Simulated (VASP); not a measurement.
# ReOs (P-6m2) in VASP: single point with PBEsol

Aim: the single point of ReOs with PBEsol.

Everything below comes from runs of VASP 6.6.1. Logs are shortened: lines on timing, memory, paths and dates and some standing lists are left out, and cuts for length are marked.

## 1. The cell of the first run

The structure is hexagonal, space group P-6m2 (No. 187). Conventional cell: a = 2.790 Å, b = 2.790 Å, c = 4.495 Å, α = 90.00°, β = 90.00°, γ = 120.00°. Re (site symmetry -6m2) is surrounded by 6 Os at 2.77 Å and 6 Re at 2.79 Å. Os (site symmetry -6m2) is surrounded by 6 Re at 2.77 Å and 6 Os at 2.79 Å.

The cell comes from a database or a generator and needn't be the stable form of this composition.

## 2. Single point, PBEsol (Pt replaced by Os, lengths x 1.017, strained and moved within the space group)

File INCAR:

```
  PREC = Accurate
  ENCUT = 520
  EDIFF = 1E-7
  ISMEAR = 0
  SIGMA = 0.1
  LREAL = F
  LASPH = T
  NELM = 100
  ALGO = Normal
  ISIF = 2
  LWAVE = F
  LCHARG = F
  GGA = PS
  NBANDS = 14
```

File KPOINTS:

```
regular mesh
0
Gamma
  18 18 10
```

File POSCAR:

```
ReOs
1.0
    2.7903203350      0.0000000000      0.0000000000
   -1.3951601676      2.4164882948      0.0000000000
    0.0000000000      0.0000000000      4.4946467478
Re Os
1 1
Direct
    0.0000000000      0.0000000000      0.0000000000
    0.3333333300      0.6666666700      0.5000000000
```

Potentials or basis: VASP PAW PBE potentials, release 64 (Re, Os).

Started as:

```bash
$ cat potpaw_PBE.64/Re/POTCAR potpaw_PBE.64/Os/POTCAR > POTCAR
$ mpirun -np 1 vasp_std > vasp.out
```

OUTCAR:

```text
PREC = Accurate
   ENCUT = 520
   EDIFF = 1E-7
   ISMEAR = 0
   LREAL = F
   LASPH = T
   NELM = 100
   ISIF = 2
   GGA = PS

 ion  position               nearest neighbor table
   1  0.000  0.000  0.000-   2 2.77   2 2.77   2 2.77   2 2.77   2 2.77   2 2.77
   2  0.333  0.667  0.500-   1 2.77   1 2.77   1 2.77   1 2.77   1 2.77   1 2.77

  LATTYP: Found a hexagonal cell.
 ALAT       =     2.7903203350
 C/A-ratio  =     1.6107995528

  Lattice vectors:

 A1 = (   2.7903203350,   0.0000000000,   0.0000000000)
 A2 = (  -1.3951601676,   2.4164882948,   0.0000000000)
 A3 = (   0.0000000000,   0.0000000000,   4.4946467478)

Analysis of symmetry for initial positions (statically):
=====================================================================
 Subroutine PRICEL returns:
 Original cell was already a primitive cell.

 Routine SETGRP: Setting up the symmetry group for a
 hexagonal supercell.

 Subroutine GETGRP returns: Found 12 space group operations
 (whereof 12 operations were pure point group operations)
 out of a pool of 24 trial point group operations.

The static configuration has the point symmetry D_3h.

Analysis of symmetry for dynamics (positions and initial velocities):
=====================================================================
 Subroutine PRICEL returns:
 Original cell was already a primitive cell.

 Routine SETGRP: Setting up the symmetry group for a
 hexagonal supercell.

 Subroutine GETGRP returns: Found 12 space group operations
 (whereof 12 operations were pure point group operations)
 out of a pool of 24 trial point group operations.

The dynamic configuration has the point symmetry D_3h.

 Subroutine INISYM returns: Found 12 space group operations
 (whereof 12 operations are pure point group operations),
 and found     1 'primitive' translations

----------------------------------------------------------------------------------------

                                     Primitive cell

  volume of cell :      30.3064

  direct lattice vectors                    reciprocal lattice vectors
     2.790320335  0.000000000  0.000000000     0.358381791  0.206911824  0.000000000
    -1.395160168  2.416488295  0.000000000     0.000000000  0.413823647  0.000000000
     0.000000000  0.000000000  4.494646748     0.000000000  0.000000000  0.222486895

  length of vectors
     2.790320335  2.790320335  4.494646748     0.413823647  0.413823647  0.222486895

  position of ions in fractional coordinates (direct lattice)
     0.000000000  0.000000000  0.000000000
     0.333333330  0.666666670  0.500000000

  ion indices of the primitive-cell ions
   primitive index   ion index
                 1           1
                 2           2

----------------------------------------------------------------------------------------

 KPOINTS: regular mesh

Automatic generation of k-mesh.
 Grid dimensions read from file:
 generate k-points for:   18   18   10

 Generating k-lattice:

  Cartesian coordinates                     Fractional coordinates (reciprocal lattice)
     0.019910100  0.011495101  0.000000000     0.055555556  0.000000000  0.000000000
     0.000000000  0.022990203  0.000000000     0.000000000  0.055555556  0.000000000
     0.000000000  0.000000000  0.022248690     0.000000000  0.000000000  0.100000000

  Length of vectors
     0.022990203  0.022990203  0.022248690

  Shift w.r.t. Gamma in fractional coordinates (k-lattice)
     0.000000000  0.000000000  0.000000000

 Subroutine IBZKPT returns following result:
 ===========================================

 Found    222 irreducible k-points:

 Following reciprocal coordinates:
            Coordinates               Weight
  0.000000  0.000000  0.000000      1.000000
  0.055556  0.000000  0.000000      6.000000
  0.111111  0.000000  0.000000      6.000000
  0.166667 -0.000000  0.000000      6.000000
  0.222222 -0.000000  0.000000      6.000000
  0.277778  0.000000  0.000000      6.000000
[... 16 lines left out ...]
  0.333333  0.111111  0.000000     12.000000
  0.388889  0.111111  0.000000     12.000000
 [... further k-points ...]
   k-points           NKPTS =    222   k-points in BZ     NKDIM =    222   number of bands    NBANDS=     14
   number of dos      NEDOS =    301   number of ions     NIONS =      2
   total plane-waves  NPLWV =  20736
   dimension x,y,z NGX =    24 NGY =   24 NGZ =   36
   dimension x,y,z NGXF=    48 NGYF=   48 NGZF=   72
   ions per type =               1   1
   NGX,Y,Z   is equivalent  to a cutoff of  14.30, 14.30, 13.32 a.u.
   NGXF,Y,Z  is equivalent  to a cutoff of  28.60, 28.60, 26.63 a.u.
 SYSTEM =  unknown system
   PREC   = accura    normal or accurate (medium, high low for compatibility)
   ISTART =      0    job   : 0-new  1-cont  2-samecut
   ICHARG =      2    charge: 1-file 2-atom 10-const
   ISPIN  =      1    spin polarized calculation?
   LNONCOLLINEAR =      F non collinear calculations
   LSORBIT =      F    spin-orbit coupling
   LASPH  =      T    aspherical Exc in radial PAW
   ENCUT  =  520.0 eV  38.22 Ry    6.18 a.u.   5.19  5.19  8.36*2*pi/ulx,y,z
   NELM   =    100;   NELMIN=  2; NELMDL= -5     # of ELM steps
   EDIFF  = 0.1E-06   stopping-criterion for ELM
   LREAL  =      F    real-space projection
   EDIFFG = 0.1E-05   stopping-criterion for IOM
   NSW    =      0    number of steps for IOM
   IBRION =     -1    ionic relax: 0-MD 1-quasi-New 2-CG
   NFREE  =      0    steps in history (QN), initial steepest desc. (CG)
   ISIF   =      2    stress and relaxation
   ISYM   =      2    0-nonsym 1-usesym 2-fastsym
   POTIM  = 0.5000    time-step for ionic-motion
   TEBEG  =    0.0;   TEEND  =   0.0 temperature during run
   PSTRESS=    0.0 pullay stress
   NELECT =      15.0000    total number of electrons
   NUPDOWN=      -1.0000    fix difference up-down
   EMIN   =  10.00;   EMAX   =-10.00  energy-range for DOS
   EFERMI =   0.00;   METHOD = LEGACY
   ISMEAR =     0;   SIGMA  =   0.10  broadening in eV -4-tet -1-fermi 0-gaus
   EFERMI_NEDOS =   21; number of points for ismear=-14 and -15
   IALGO  =     38    algorithm
   IMIX   =      4    mixing-type and parameters
     AMIX     =   0.40;   BMIX     =  1.00
     AMIX_MAG =   1.60;   BMIX_MAG =  1.00
  volume/ion in A,a.u.               =      15.15       102.26
  Fermi-wavevector in a.u.,A,eV,Ry     =   1.294972  2.447143 22.816334  1.676953
  Thomas-Fermi vector in A             =   2.426521
   LORBIT       =      0    0 simple, 1 ext, 2 COOP (PROOUT), +10 PAW based schemes
   GGA     = PS    functional components
   LHFCALC =     F    Hartree Fock is set to
   AEXX    =    0.0000 exact exchange contribution
   IVDW    =     0    specifies the selected vdW correction
   LEPSILON=     F    determine dielectric tensor
   LRPA    =     F    only Hartree local field effects (RPA)
 non-spin polarized calculation
 Gauss-broadening in eV      SIGMA  =   0.10
  energy-cutoff  :      520.00
  volume of cell :       30.31
 maximum number of plane-waves:       832
 NGX is ok and might be reduce to    24
   NGX = 11   NGY = 11   NGZ = 17

 number of electron      15.0000000 magnetization

 Free energy of the ion-electron system (eV)
  ---------------------------------------------------
  ext. energy  EPLUGINS =         0.00000000
  ---------------------------------------------------
  free energy    TOTEN  =       -25.62546404 eV

  energy without entropy =      -25.61660985  energy(sigma->0) =      -25.62103695

 E-fermi :   7.7197     XC(G=0): -13.6830

 val. band max:        7.7153059573   @ k =   0.2222   0.1111   0.2000
 cond. band min:       7.7279490972   @ k =   0.3333   0.2222   0.4000
 fundamental gap:      0.0126431400
 Fermi energy:         7.7196715740

 k-point     1 :       0.0000    0.0000    0.0000
  band No.  band energies     occupation
      1      -2.2403      2.00000
      2       0.9638      2.00000
      3       5.4568      2.00000
      4       5.4568      2.00000
      5       5.6393      2.00000
      6       6.5583      2.00000
      7       6.5583      2.00000
      8       7.1007      2.00000
      9       7.1007      2.00000
     10       7.9426      0.00162
     11      10.2019      0.00000
     12      10.2019      0.00000
     13      16.5080      0.00000
     14      21.8732      0.00000

 k-point     2 :       0.0556    0.0000    0.0000
  band No.  band energies     occupation
      1      -2.1209      2.00000
      2       1.0744      2.00000
      3       5.2115      2.00000
      4       5.5584      2.00000
      5       5.8365      2.00000
      6       6.4932      2.00000
      7       6.6626      2.00000
      8       6.8969      2.00000
      9       7.0189      2.00000
     10       7.5816      1.94918
     11      10.2531      0.00000
     12      10.7851      0.00000
     13      16.4946      0.00000
     14      22.1248      0.00000

 k-point     3 :       0.1111    0.0000    0.0000
  band No.  band energies     occupation
      1      -1.7719      2.00000
      2       1.3854      2.00000
      3       4.8451      2.00000
      4       5.8585      2.00000
      5       5.9792      2.00000
      6       6.1765      2.00000
      7       6.4467      2.00000
      8       6.8008      2.00000
      9       6.9714      2.00000
     10       7.2138      2.00000
     11      10.3829      0.00000
     12      11.9383      0.00000
     13      16.4390      0.00000
     14      22.8017      0.00000

 k-point     4 :       0.1667   -0.0000    0.0000
  band No.  band energies     occupation
      1      -1.2233      2.00000
      2       1.8202      2.00000
      3       4.4839      2.00000
      4       5.2750      2.00000
      5       5.7936      2.00000
      6       6.3434      2.00000
      7       6.5038      2.00000
      8       6.7598      2.00000
      9       6.9424      2.00000
     10       7.4716      1.99955
     11      10.5432      0.00000
     12      13.2455      0.00000
     13      16.3175      0.00000
     14      23.4385      0.00000

 k-point     5 :       0.2222   -0.0000    0.0000
  band No.  band energies     occupation
      1      -0.5312      2.00000
      2       2.1966      2.00000
      3       4.2825      2.00000
      4       4.4254      2.00000
      5       5.5632      2.00000
      6       6.1827      2.00000
      7       6.6717      2.00000
      8       6.9872      2.00000
      9       7.3056      2.00000
     10       8.1395      0.00000
     11      10.6946      0.00000
[... 276 lines left out ...]
 k-point    22 :       0.2778    0.1111    0.0000
  band No.  band energies     occupation
      1       1.2072      2.00000
      2       2.4657      2.00000
      3       3.0620      2.00000
      4       4.2189      2.00000
      5       5.2612      2.00000
      6       5.8183      2.00000
      7       6.3294      2.00000
      8       8.3013      0.00000
      9       9.1340      0.00000
     10      10.5344      0.00000
     11      10.7120      0.00000
     12      15.9957      0.00000
     13      17.6992      0.00000
     14      18.5324      0.00000

 k-point    23 :       0.3333    0.1111    0.0000
  band No.  band energies     occupation
      1       1.6725      2.00000
      2       2.2528      2.00000
      3       2.6651      2.00000
      4       4.6052      2.00000
      5       5.1595      2.00000
      6       6.0663      2.00000
      7       6.2102      2.00000
      8       9.0879      0.00000
      9       9.8984      0.00000
     10      10.7416      0.00000
     11      11.4602      0.00000
     12      16.2068      0.00000
     13      16.7669      0.00000
     14      18.7847      0.00000

 k-point    24 :       0.3889    0.1111    0.0000
  band No.  band energies     occupation
      1       1.8651      2.00000
      2       2.1348      2.00000
      3       2.4214      2.00000
      4       5.0031      2.00000
      5       5.1203      2.00000
      6       5.8748      2.00000
      7       6.5098      2.00000
      8       9.7684      0.00000
      9      10.5292      0.00000
     10      10.7568      0.00000
     11      12.2853      0.00000
     12      14.9897      0.00000
     13      16.9746      0.00000
     14      18.2550      0.00000

 [... further k-points ...]
[... 5 lines left out ...]
  --------------------------------------------------------------------------------------
  -------------------------------------------------------------------------------------
  Total       -3.9925428     -3.9925428     -5.5296873      0.0000000      0.0000000      0.0000000
  in kB     -211.0696723   -211.0696723   -292.3323195      0.0000000      0.0000000      0.0000000
  external PRESSURE =    -238.1572213 kB  Pullay stress =       0.0000000 kB

 VOLUME and BASIS-vectors are now :
 -----------------------------------------------------------------------------
  energy-cutoff  :      520.00
  volume of cell :       30.31
      direct lattice vectors                 reciprocal lattice vectors
     2.790320335  0.000000000  0.000000000     0.358381791  0.206911824  0.000000000
    -1.395160168  2.416488295  0.000000000     0.000000000  0.413823647  0.000000000
     0.000000000  0.000000000  4.494646748     0.000000000  0.000000000  0.222486895

 POSITION                                       TOTAL-FORCE (eV/Angst)
 -----------------------------------------------------------------------------------
      0.00000      0.00000      0.00000        -0.000000      0.000000      0.000000
     -0.00000      1.61099      2.24732         0.000000     -0.000000      0.000000
 -----------------------------------------------------------------------------------
    total drift:                                0.000001     -0.000001     -0.000000

  FREE ENERGIE OF THE ION-ELECTRON SYSTEM (eV)
  ---------------------------------------------------
  free  energy   TOTEN  =       -25.6254640441 eV

  energy  without entropy=      -25.6166098524  energy(sigma->0) =      -25.62103695
```

Run time: 2.4 min. Hardware: 1 thread of AMD EPYC 7R13 (Zen 3), shared host; peak memory 0.22 GiB.

Results:

| Quantity | Value |
| --- | --- |
| Free energy | -25.6255 eV |
| Pressure | -23.8 GPa |
| Band gap on the k mesh | none (metal or under the smearing width) |

Caveat: so large a pressure means that the cell lies far from this level's equilibrium, or that cutoff or potentials fall short; the potentials were made for another functional, which shifts forces and pressure. Spin-orbit coupling is left out, which matters for the levels of Os, Re.
